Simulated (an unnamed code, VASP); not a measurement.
# ZnWO4 in two plane-wave programs, part 2 of 2

Aim: how closely do two programs agree when they are given the same cell, functional and k mesh? The cell is taken from a series of runs on this material, whose earlier steps may have relaxed, scaled, displaced or heated it; both programs get it as it stands.

VASP 6.6.1 and the unnamed code.

So far: Set-up; the unnamed code: single point, PBE0.

## 3. VASP: single point, PBE0

Level of this step: PBE0, no spin polarisation; plane waves and PAW (Zn, W, O) (VASP).

The same cell, functional and mesh now go to VASP, with its own data sets.

Lines of VASP's logs that name or quote its potential files are left out.

The run reads the wave functions of an earlier VASP run, which isn't shown here.

INCAR reads:

```
SYSTEM = ZnWO4
PREC = Accurate
ENCUT = 520
EDIFF = 1E-06
NELM = 100
ISMEAR = 0
SIGMA = 0.01
LREAL = .FALSE.
ALGO = Normal
LHFCALC = .TRUE.
AEXX = 0.25
GGA = PE
LASPH = .TRUE.
NBANDS = 54
PRECFOCK = Fast
LORBIT = 11
LWAVE = .FALSE.
LCHARG = .FALSE.
KPAR = 8
NCORE = 2
ISIF = 2
```

POSCAR reads:

```
ZnWO4
1.0
    4.6986000000      0.0000000000      0.0000000000
    0.0000000000      5.7293000000      0.0000000000
   -0.0529884090      0.0000000000      4.9364156144
Zn W O
2 2 8
Direct
    0.5000000000      0.6840000000      0.2500000000
    0.5000000000      0.3160000000      0.7500000000
    0.0000000000      0.1825800000      0.2500000000
    0.0000000000      0.8174200000      0.7500000000
    0.2169000000      0.1051000000      0.9363000000
    0.7831000000      0.1051000000      0.5637000000
    0.7831000000      0.8949000000      0.0637000000
    0.2169000000      0.8949000000      0.4363000000
    0.2565000000      0.3777000000      0.3996000000
    0.7435000000      0.3777000000      0.1004000000
    0.7435000000      0.6223000000      0.6004000000
    0.2565000000      0.6223000000      0.8996000000
```

KPOINTS reads:

```
Automatic mesh
0
Gamma
4 4 4
0 0 0
```

PAW data sets: Zn, W and O (PBE family, release 64).

On the command line:

```sh
mpirun -np 16 vasp_std
```

Numbers of over 12 decimals in the logs are rounded to 6 here.

The program printed:

```text
[banner, memory and clock lines left out]
running   16 mpi-ranks, on    1 nodes
 distrk:  each k-point on    2 cores,    8 groups
 distr:  one band on    2 cores,    1 groups

 POSCAR found type information on POSCAR ZnW O
 POSCAR found :  3 types and      12 ions
 LDA part: xc-table for (Slater+PW92), standard interpolation
 found WAVECAR, reading the header
 POSCAR, INCAR and KPOINTS ok, starting setup
 FFT: planning ... GRIDC
 FFT: planning ... GRID_SOFT
 FFT: planning ... GRID
 reading WAVECAR
 the WAVECAR file was read successfully
 initial charge from wavefunction
 entering main loop
       N       E                     dE             d eps       ncg     rms          rms(c)
DAV:   1    -0.118711798868E+03   -0.11871E+03   -0.32112E+00  4234   0.423E+01    0.156E+01
DAV:   2    -0.118616587993E+03    0.95211E-01   -0.14020E+00  4478   0.158E+01    0.828E+00
DAV:   3    -0.118646570222E+03   -0.29982E-01   -0.16613E-01  4776   0.409E+00    0.588E+00
DAV:   4    -0.118637254892E+03    0.93153E-02   -0.47945E-02  3616   0.149E+00    0.464E+00
DAV:   5    -0.118638246536E+03   -0.99164E-03   -0.96336E-03  3790   0.556E-01    0.285E+00
DAV:   6    -0.118637361944E+03    0.88459E-03   -0.98396E-04  4656   0.329E-01    0.146E+00
DAV:   7    -0.118637386444E+03   -0.24500E-04   -0.92932E-04  4604   0.209E-01    0.812E-01
DAV:   8    -0.118637325435E+03    0.61009E-04   -0.12697E-04  4228   0.112E-01    0.530E-01
DAV:   9    -0.118637334292E+03   -0.88573E-05   -0.10145E-04  4342   0.635E-02    0.329E-01
DAV:  10    -0.118637331388E+03    0.29039E-05   -0.89560E-06  3954   0.311E-02    0.180E-01
DAV:  11    -0.118637332587E+03   -0.11982E-05   -0.97540E-06  4512   0.218E-02    0.101E-01
DAV:  12    -0.118637333002E+03   -0.41566E-06   -0.11701E-06  1896   0.100E-02
   1 F= -.11863733E+03 E0= -.11863733E+03  d E =-.949948E-65
```

From OUTCAR (step 3):

```text
ion  position               nearest neighbor table
   1  0.500  0.684  0.250-   7 2.03   8 2.03  11 2.09  12 2.09   9 2.23  10 2.23
   2  0.500  0.316  0.750-   5 2.03   6 2.03   9 2.09  10 2.09  11 2.23  12 2.23
   3  0.000  0.183  0.250-   9 1.80  10 1.80   5 1.92   6 1.92   7 2.14   8 2.14   4 3.24   4 3.24

  LATTYP: Found a simple monoclinic cell.
 ALAT       =     4.6986000000
 B/A-ratio  =     1.2193632146
 C/A-ratio  =     1.0506746690
 COS(beta)  =    -0.0107335688

 Subroutine GETGRP returns: Found  4 space group operations
 (whereof  2 operations were pure point group operations)

The static configuration has the point symmetry S_2 .
 The point group associated with its full space group is C_2h.

 Found     30 irreducible k-points:

   k-points           NKPTS =     30   k-points in BZ     NKDIM =     64   number of bands    NBANDS=     54

   dimension x,y,z NGX =    36 NGY =   48 NGZ =   40
   dimension x,y,z NGXF=    72 NGYF=   96 NGZF=   80

   ENCUT  =  520.0 eV  38.22 Ry    6.18 a.u.   8.74 10.65  9.18*2*pi/ulx,y,z

   NELECT =      84.0000    total number of electrons

 k-points in reciprocal lattice and weights: Automatic mesh
   0.00000000  0.00000000  0.00000000       0.016
   0.25000000  0.00000000  0.00000000       0.031
   0.50000000  0.00000000  0.00000000       0.016
   0.00000000  0.25000000  0.00000000       0.031
   0.25000000  0.25000000  0.00000000       0.062
   0.50000000  0.25000000  0.00000000       0.031
   0.00000000  0.50000000  0.00000000       0.016
   0.25000000  0.50000000  0.00000000       0.031
   0.50000000  0.50000000  0.00000000       0.016
[...]
0.25000000  0.50000000  0.50000000       0.031
   0.50000000  0.50000000  0.50000000       0.016

  exchange ACFDT corr.  =         0.00000000  see jH, gK, PRB 81, 115126

 average (electrostatic) potential at core
       1 -26.6683       2 -26.6683       3 -40.2310       4 -40.2310       5 -65.3499
       6 -65.3499       7 -65.3499       8 -65.3499       9 -65.6607      10 -65.6607
      11 -65.6607      12 -65.6607

 E-fermi :   0.4698

 k-point     1 :       0.0000    0.0000    0.0000
  band No.  band energies     occupation
    ...
     38      -0.4848      2.00000
     39      -0.4149      2.00000
     40      -0.0476      2.00000
     41       0.0445      2.00000
     42       0.1305      2.00000
     43       5.8050      0.00000
     44       6.2553      0.00000
     45       6.2914      0.00000
     46       6.3269      0.00000
     47       7.1284      0.00000
    ...

 k-point     2 :       0.2500    0.0000    0.0000
  band No.  band energies     occupation
    ...
     38      -0.4990      2.00000
     39      -0.3963      2.00000
     40      -0.2465      2.00000
     41       0.0889      2.00000
     42       0.1340      2.00000
     43       5.9246      0.00000
     44       6.1396      0.00000
     45       6.1864      0.00000
     46       6.3737      0.00000
     47       7.1760      0.00000
    ...

 k-point     3 :       0.5000    0.0000    0.0000
  band No.  band energies     occupation
    ...
     38      -0.4807      2.00000
     39      -0.0828      2.00000
     40       0.0526      2.00000
     41       0.1123      2.00000
     42       0.1474      2.00000
     43       6.0259      0.00000
     44       6.0764      0.00000
     45       6.0908      0.00000
     46       6.5672      0.00000
     47       6.7847      0.00000
    ...

  Total       -2.5676513     -2.1354688     -2.2233200      0.0000000      0.0000000     -0.5063843
  in kB      -30.9574283    -25.7467282    -26.8059248      0.0000000      0.0000000     -6.1053293
  external PRESSURE =     -27.8366938 kB  Pullay stress =       0.0000000 kB

  energy-cutoff  :      520.00
  volume of cell :      132.89
      direct lattice vectors                 reciprocal lattice vectors
     4.698600000  0.000000000  0.000000000     0.212829353  0.000000000  0.002284550
     0.000000000  5.729300000  0.000000000     0.000000000  0.174541392  0.000000000
    -0.052988409  0.000000000  4.936415614     0.000000000  0.000000000  0.202576136

 POSITION                                       TOTAL-FORCE (eV/Angst)
 -----------------------------------------------------------------------------------
      2.33605      3.91884      1.23410         0.000000     -0.113984     -0.000000
      2.30956      1.81046      3.70231         0.000000      0.113984     -0.000000
     -0.01325      1.04606      1.23410         0.000000      0.467019     -0.000000
     -0.03974      4.68324      3.70231         0.000000     -0.467019     -0.000000
      0.96951      0.60215      4.62197        -0.387206     -0.116049      0.215011
      3.64960      0.60215      2.78266         0.387206     -0.116049     -0.215011
      3.67610      5.12715      0.31445         0.387206      0.116049     -0.215011
      0.99601      5.12715      2.15376        -0.387206      0.116049      0.215011
      1.18402      2.16396      1.97259        -0.471814     -0.493050     -0.218721
      3.48809      2.16396      0.49562         0.471814     -0.493050      0.218721
      3.46159      3.56534      2.96382         0.471814      0.493050      0.218721
      1.15752      3.56534      4.44080        -0.471814      0.493050     -0.218721
 -----------------------------------------------------------------------------------
    total drift:                               -0.000013     -0.000000     -0.000007

  FREE ENERGIE OF THE ION-ELECTRON SYSTEM (eV)
  ---------------------------------------------------
  free  energy   TOTEN  =      -118.6373330022 eV

  energy  without entropy=     -118.6373330022  energy(sigma->0) =     -118.63733300

 total charge
# of ion       s       p       d       tot
------------------------------------------
    1        0.333   0.365   9.930  10.628
    2        0.333   0.365   9.930  10.628
    3        0.872   1.091   4.336   6.299
    4        0.872   1.091   4.336   6.299
    5        1.568   3.531   0.000   5.099
    6        1.568   3.531   0.000   5.099
    7        1.568   3.531   0.000   5.099
    8        1.568   3.531   0.000   5.099
    9        1.580   3.492   0.000   5.072
   10        1.580   3.492   0.000   5.072
   11        1.580   3.492   0.000   5.072
   12        1.580   3.492   0.000   5.072
--------------------------------------------------
tot         15.003  31.004  28.532  74.539

[... 3 further parts left out ...]
```

This run has no spin polarisation, so a moment on W, if there is one, isn't seen. The data set W keeps the semicore shell frozen, which is cheaper and a little less accurate.

## 4. Side by side

Known differences besides the potentials themselves: exact exchange at q = 0 is treated differently, which shows on coarse meshes; VASP keeps PBE cores, the unnamed code makes them for the functional; fixed occupations in the unnamed code, narrow Gaussian smearing in VASP; the data sets hold 100 valence electrons in the unnamed code (on its default PAW (the set named soft_2) files) and 84 in VASP; the cutoff is 420 eV in the unnamed code and 520 eV in VASP; VASP takes a coarser grid for exact exchange (PRECFOCK = Fast). Total energies have different zeros and are not compared.

The two programs side by side:

```
              quantity  unnamed  VASP  difference
gap on the k mesh (eV)   5.163  4.960      +0.202
```

A gap on the mesh is an upper bound, since the band edges may lie between its points; neither run holds spin-orbit coupling, which can move the band edges of a compound of W. VASP's last cycles still show a density residual of 1e-02, so its state may not be settled.

## 5. Summary of results

```yaml
difference_in_gap_on_the_k_mesh_single_point_pbe0: 0.20 eV
```

What this shows: The difference in gap on the k mesh is 0.20 eV (single point, PBE0), beyond the 0.08 eV picked in this series as the mark of a large difference. The data sets hold unlike numbers of valence electrons (100 in the unnamed code and 84 in VASP), so part of the differences may come from the potentials. What causes the difference of the single point, PBE0 pair stays open here. Such differences can come from data sets, numerical settings and the points named under the comparisons, not from the functional's error against experiment.

[Lines on the potential files, build, host, timing and source positions are cut from VASP's logs without a mark.]

[Logs are printed without paths, hosts, clocks, repeated set-up lines and the standing remarks that a program may print on its own settings, such as how far it seeks lower states.]

[Hosts, paths, dates, database ids (printed as entryN), source tags and the programs' standing remarks are cut or masked in the printed files.]

[VASP runs that did not converge can be left out without a line of their own.]
